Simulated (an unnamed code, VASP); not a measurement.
# MoSe2 in two plane-wave programs, part 2 of 2

Wanted: the spread between two codes on one cell, functional and k mesh. The cell is taken from a series of runs on this material, whose earlier steps may have relaxed, scaled, displaced or heated it; both programs get it as it stands.

VASP 6.6.1 and the unnamed code.

So far: The structure; VASP: zone-centre phonons, LDA.

### Step 3. The unnamed code: zone-centre phonons, LDA

Level of this step: the unnamed code beside VASP: Kohn-Sham DFT, plane waves, LDA (unnamed code).

The unnamed code runs on its default PAW (the set named soft_2) files.

The same cell, functional (in two slightly different forms), mesh and smearing now go to the unnamed code, which takes its cutoff from its data sets.

The input, input.yaml:

```yaml
crystal:
  lattice:
    - [1.6266056441, 0.9391213701, 6.3432311287]
    - [-1.6266056441, 0.9391213701, 6.3432311287]
    - [0.0, -1.8782422493, 6.3432312013]
  atoms:
    - { symbol: Mo, position: [0.6668466813, 0.6668466813, 0.6668466813] }
    - { symbol: Se, position: [0.2465075804, 0.2465075804, 0.2465075804] }
    - { symbol: Se, position: [0.4204127382, 0.4204127382, 0.4204127382] }
total_charge: 0.18
kpoints:
  mp_grid: { grid: [12, 12, 12] }
hamiltonian:
  xc: lda
scf:
  occupations: { method: fermi_dirac, width: 0.1 }
  n_extra_bands: 9
output:
  eigenvalues: true
phonons:
  method: dfpt
```

Run with:

```sh
dft run input.yaml --threads 4 --pin off --max-ram 8192MiB --backend cpu --events-out ev --progress --plain --runs-dir out
```

Numbers of over 12 decimals in the logs are rounded to 6 here.

What it wrote:

```text
scf.n_extra_bands = 9 over 23 filled bands (N_el = 45.8): the run solves 32 bands
Engine: dft, aarch64-unknown-linux-gnu
Pseudopotentials: kind: paw
Pseudopotential: Mo, paw, valence charge 14, recommended cutoff 420 eV (normal), Mo.paw
Pseudopotential: Se, paw, valence charge 16, recommended cutoff 420 eV (normal), Se.paw
Functional definition: SPW92
  exchange = slater_x
  correlation = pw_c
Crystal: 3 atoms, lattice volume = 58.139 Å³
Basis set: ecut = 420 eV, 1173 PW (Γ), exchange–correlation on 90×90×90 points (8 copies of the dense FFT grid, shifted against one another)
Bands: 32, of which v1, the nominal top of the filled ones, is band 23 counted from 1 (22 counted from 0)
Symmetry: 6 space group operations
k-points: 476 of 1728 (irreducible under 2 space group operations, time reversal used)
Non-local potential: Mo, projectors of the file, l = 0: 3, l = 1: 2, l = 2: 2, l = 3: 1
Non-local potential: Se, projectors of the file, l = 0: 2, l = 1: 2, l = 2: 3, l = 3: 1
PAW form: soft (Blöchl's): semilocal exchange-correlation on the pseudo side does not see the compensation charge
PAW frozen core: Mo, regenerated for the run's functional, and the local potential with it (the file was generated under x = pbe(κ = 0.804, μ = 0.219515), c = pbe(β = 0.066725))
PAW frozen core: Se, regenerated for the run's functional, and the local potential with it (the file was generated under x = pbe(κ = 0.804, μ = 0.219515), c = pbe(β = 0.066725))
PAW one-centre angular grid: Mo, 590 points (default); XC on 64 Gauss nodes
PAW one-centre angular grid: Se, 590 points (default); XC on 64 Gauss nodes
Initial density: superposition of atomic densities (neutral atoms scaled as one to the charged cell's electrons: chi_scale 0, normalization atom), corrected by the library's trained network
Initial wavefunctions: pseudopotential atomic-orbital guess
Functional: x = slater, c = lda
SCF iter   1: F=—  HF=-15613.873738 eV  |F-HF|=—  |Δ(HF+E_count)|=         —  Δρ=1.39e-2  dr2=1.14e-1  ethr=1.77e-3  ⟨swp⟩=5.4  Hψ=61973  notcnv=0  defer=170
preconditioner: auto → LDOS  [metal: Δε(μ)=0.062 eV  Ē_g=11.483 eV  σ=0.100 eV  W_gap=0.15  n_scr=22 (ndim 8)  ℏωp=20.6 eV  f_vac=0.030  D(μ)=0.86/eV (n_scr^D=2)  β→1.0]
SCF iter   2: F=—  HF=-15613.845245 eV  |F-HF|=—  |Δ(HF+E_count)|=   2.85e-2  Δρ=6.63e-3  dr2=8.61e-2  ethr=2.49e-4  ⟨swp⟩=3.2  Hψ=33399  notcnv=0  defer=993
SCF iter   3: F=—  HF=-15613.825587 eV  |F-HF|=—  |Δ(HF+E_count)|=   1.97e-2  Δρ=1.79e-3  dr2=6.61e-3  ethr=1.88e-4  ⟨swp⟩=2.1  Hψ=21959  notcnv=0  defer=993
SCF iter   4: F=—  HF=-15613.824498 eV  |F-HF|=—  |Δ(HF+E_count)|=   1.09e-3  Δρ=2.96e-4  dr2=6.51e-5  ethr=1.44e-5  ⟨swp⟩=2.1  Hψ=16596  notcnv=0  defer=993
SCF iter   5: F=—  HF=-15613.824476 eV  |F-HF|=—  |Δ(HF+E_count)|=   2.21e-5  Δρ=1.20e-4  dr2=1.16e-5  ethr=1.42e-7  ⟨swp⟩=2.3  Hψ=21605  notcnv=0  defer=993
SCF iter   6: F=—  HF=-15613.824477 eV  |F-HF|=—  |Δ(HF+E_count)|=   1.12e-6  Δρ=2.97e-5  dr2=4.14e-7  ethr=2.53e-8  ⟨swp⟩=2.0  Hψ=18041  notcnv=0  defer=993
SCF iter   7: F=—  HF=-15613.824431 eV  |F-HF|=—  |Δ(HF+E_count)|=   4.67e-5  Δρ=6.77e-6  dr2=1.64e-8  ethr=9.03e-10  ⟨swp⟩=2.0  Hψ=18455  notcnv=0  defer=993
SCF iter   8: F=—  HF=-15613.824431 eV  |F-HF|=—  |Δ(HF+E_count)|=   4.74e-9  Δρ=1.92e-6  dr2=2.34e-9  ethr=3.57e-11  ⟨swp⟩=2.0  Hψ=23615  notcnv=0  defer=993
SCF iter   9: F=—  HF=-15613.824431 eV  |F-HF|=—  |Δ(HF+E_count)|=  8.00e-10  Δρ=2.73e-7  dr2=3.08e-11  ethr=5.10e-12  ⟨swp⟩=2.0  Hψ=24646  notcnv=0  defer=993
SCF iter  10: F=-15613.824431 eV  HF=-15613.824431 eV  |F-HF|=0.00e0  |Δ(HF+E_count)|=  3.64e-12  Δρ=8.63e-8  dr2=3.22e-12  ethr=1.00e-12  ⟨swp⟩=10.4  Hψ=80399  notcnv=0
SCF 1 converged in 10 iterations: F = -15613.824431 eV  dr2 = 3.22e-12
  greatest PAW one-centre occupation: 1.000 electrons in one spin orbital (limit 2), on the Se atom at site 1 (counted from 0), in its partial waves of l = 2
DFPT response loops at Γ: preconditioner auto → Kerker (q_TF=auto, 2.622 Å⁻¹) (partly filled bands, converged f_vac=0.030); β = 1.00, the filter's whole step (`scf.mixing.beta` (0.50) is not read by the response loops under this deck's `scf.mixing.preconditioner`; to damp them name `kerker` or `kerker_dos`, under which they read `scf.mixing.beta`, and type it under 1.00, their step now; both keys bind the ground state too); Broyden in place of MSR1
SCF converged after 10 iterations
Free energy (F): -15613.824431 eV
Harris-Foulkes:  -15613.824431 eV  (|F-HF|=0.00e0)
Internal energy: -15613.794080 eV  (E = F + TS)
E sigma→0 (E₀):  -15613.809255 eV
Entropy (-TS):   -0.030351 eV (-10.117 meV/atom)
Fermi energy:    12.395529 eV
--- Per-component energies (eV) ---
  E_band       = -803.126176
  E_kinetic    = 679.777644
  E_local      = -5748.811305  (includes V_loc(G=0)·N_el)
  E_nonlocal   = -1029.577294
  E_hartree    = 2721.369978
  E_xc         = -389.544307
  E_vxc        = -425.570204  (∫ρ·V_xc dr)
  E_paw        = -6743.960709  (= ΣΔE_a)
  E_vpaw       = 278.316314  (= ΣTr[D̂ρ^β])
  E_aug_tail   = -0.001205  (compensation charges beyond the density's cutoff)
  E_ewald      = -5107.954422
  E_core_change = 4.907541  (= ΣΔE_core)
  E_smearing   = -0.030351  (= −TS)
  E_closure    = 0.000000  (closes the sum)
  E_deformation_potential = 3.449880  (in the stress; not in F)
  Σ components = -15613.824431   (vs F -15613.824431, Δ=0.00e0)
--- Band table (eV; the first three rows and the last of 476) ---
  k-point 0: bands = [... 19 lower, 11.2446, 11.2446, 11.5801, 12.1777, 15.3462, 15.3462, 15.8020, 15.8020, ... 5 higher]
  k-point 1: bands = [... 19 lower, 10.8244, 11.0768, 11.5965, 12.3445, 15.1383, 15.2843, 15.4739, 15.6692, ... 5 higher]
  k-point 2: bands = [... 19 lower, 10.6332, 10.6842, 11.5981, 12.1454, 14.4240, 15.1802, 15.2944, 15.8022, ... 5 higher]
  k-point 475: bands = [... 19 lower, 10.2126, 11.2823, 11.2823, 12.8696, 15.5053, 15.5053, 15.6006, 15.6006, ... 5 higher]
--- Phonons (Γ-DFPT): 6 representative perturbations + reference, on 476 of 1728 k-points (Σ response iterations 20) ---
  k mesh reduced under 2 symmetry operations, with k and −k counted as one. Each operation leaves every solved perturbation unchanged. A smaller set is not used because it would not reduce the number of displacements times k-points to solve
  ASR residual: 5.466e-5 → 0.000e0 eV/Å²; symmetrization residual: 6.966e-5 eV/Å²
  ASR residual per site (eV/Å²): 2.57e-5 5.47e-5 4.48e-5
  Γ frequencies (cm⁻¹): 0.00 0.00 0.00 166.78 166.78 240.70 287.34 287.34 337.31
  non-analytic LO–TO correction: not included (Born effective charges unavailable; polar crystals: no LO–TO splitting at Γ)
```

Run time: 3.7 min. Hardware: 4 threads of Arm Neoverse V2, shared host; peak memory 2.4 GiB.

The column dr2 measures how far the density is from self-consistency, as an energy; F and HF (Harris–Foulkes) agree once it is small.

### Step 4. Comparison

Known differences besides the potentials themselves: the two LDA forms differ slightly; the cutoff is 420 eV in the unnamed code and 500 eV in VASP; VASP's log shows a relativistic correction to its local exchange, the unnamed code's none. Total energies have different zeros and are not compared.

The two programs side by side:

```csv
quantity,unnamed code,VASP,difference
optical mode 1 to 2 (cm⁻¹),166.8,167.3,-0.34 %
optical mode 3 (cm⁻¹),240.7,241.8,-0.46 %
optical mode 4 to 5 (cm⁻¹),287.3,288.3,-0.35 %
optical mode 6 (cm⁻¹),337.3,338.8,-0.44 %
```

Modes are paired by rising frequency, not by their patterns, so a pair may set unlike modes beside each other; they are those without the splitting of longitudinal modes. The cell carries a charge of +0.18 e against a uniform background, so its pressure also hangs on how the neutralising background is counted, and in a defect's cell a gap may be the spacing between its levels.

### Step 5. Summary of results

```json
{
 "r.m.s. difference of the optical zone-centre modes, each program's sorted by frequency (zone-centre phonons, LDA)": "1.0 cm⁻¹"
}
```

**Reading.** The r.m.s. difference of the optical zone-centre modes, each program's sorted by frequency is 1.0 cm⁻¹ (zone-centre phonons, LDA). The data sets hold unlike numbers of valence electrons (45.82 in the unnamed code and 25.82 in VASP), so part of the differences may come from the potentials. Such differences can come from data sets, numerical settings and the points named under the comparisons, not from the functional's error against experiment.

[Lines on the potential files, build, host, timing and source positions are cut from VASP's logs without a mark.]

[Logs are printed without paths, hosts, clocks, repeated set-up lines and the standing remarks that a program may print on its own settings, such as how far it seeks lower states.]

[Hosts, paths, dates, database ids (printed as entryN), source tags and the programs' standing remarks are cut or masked in the printed files.]

[VASP runs that did not converge can be left out without a line of their own.]
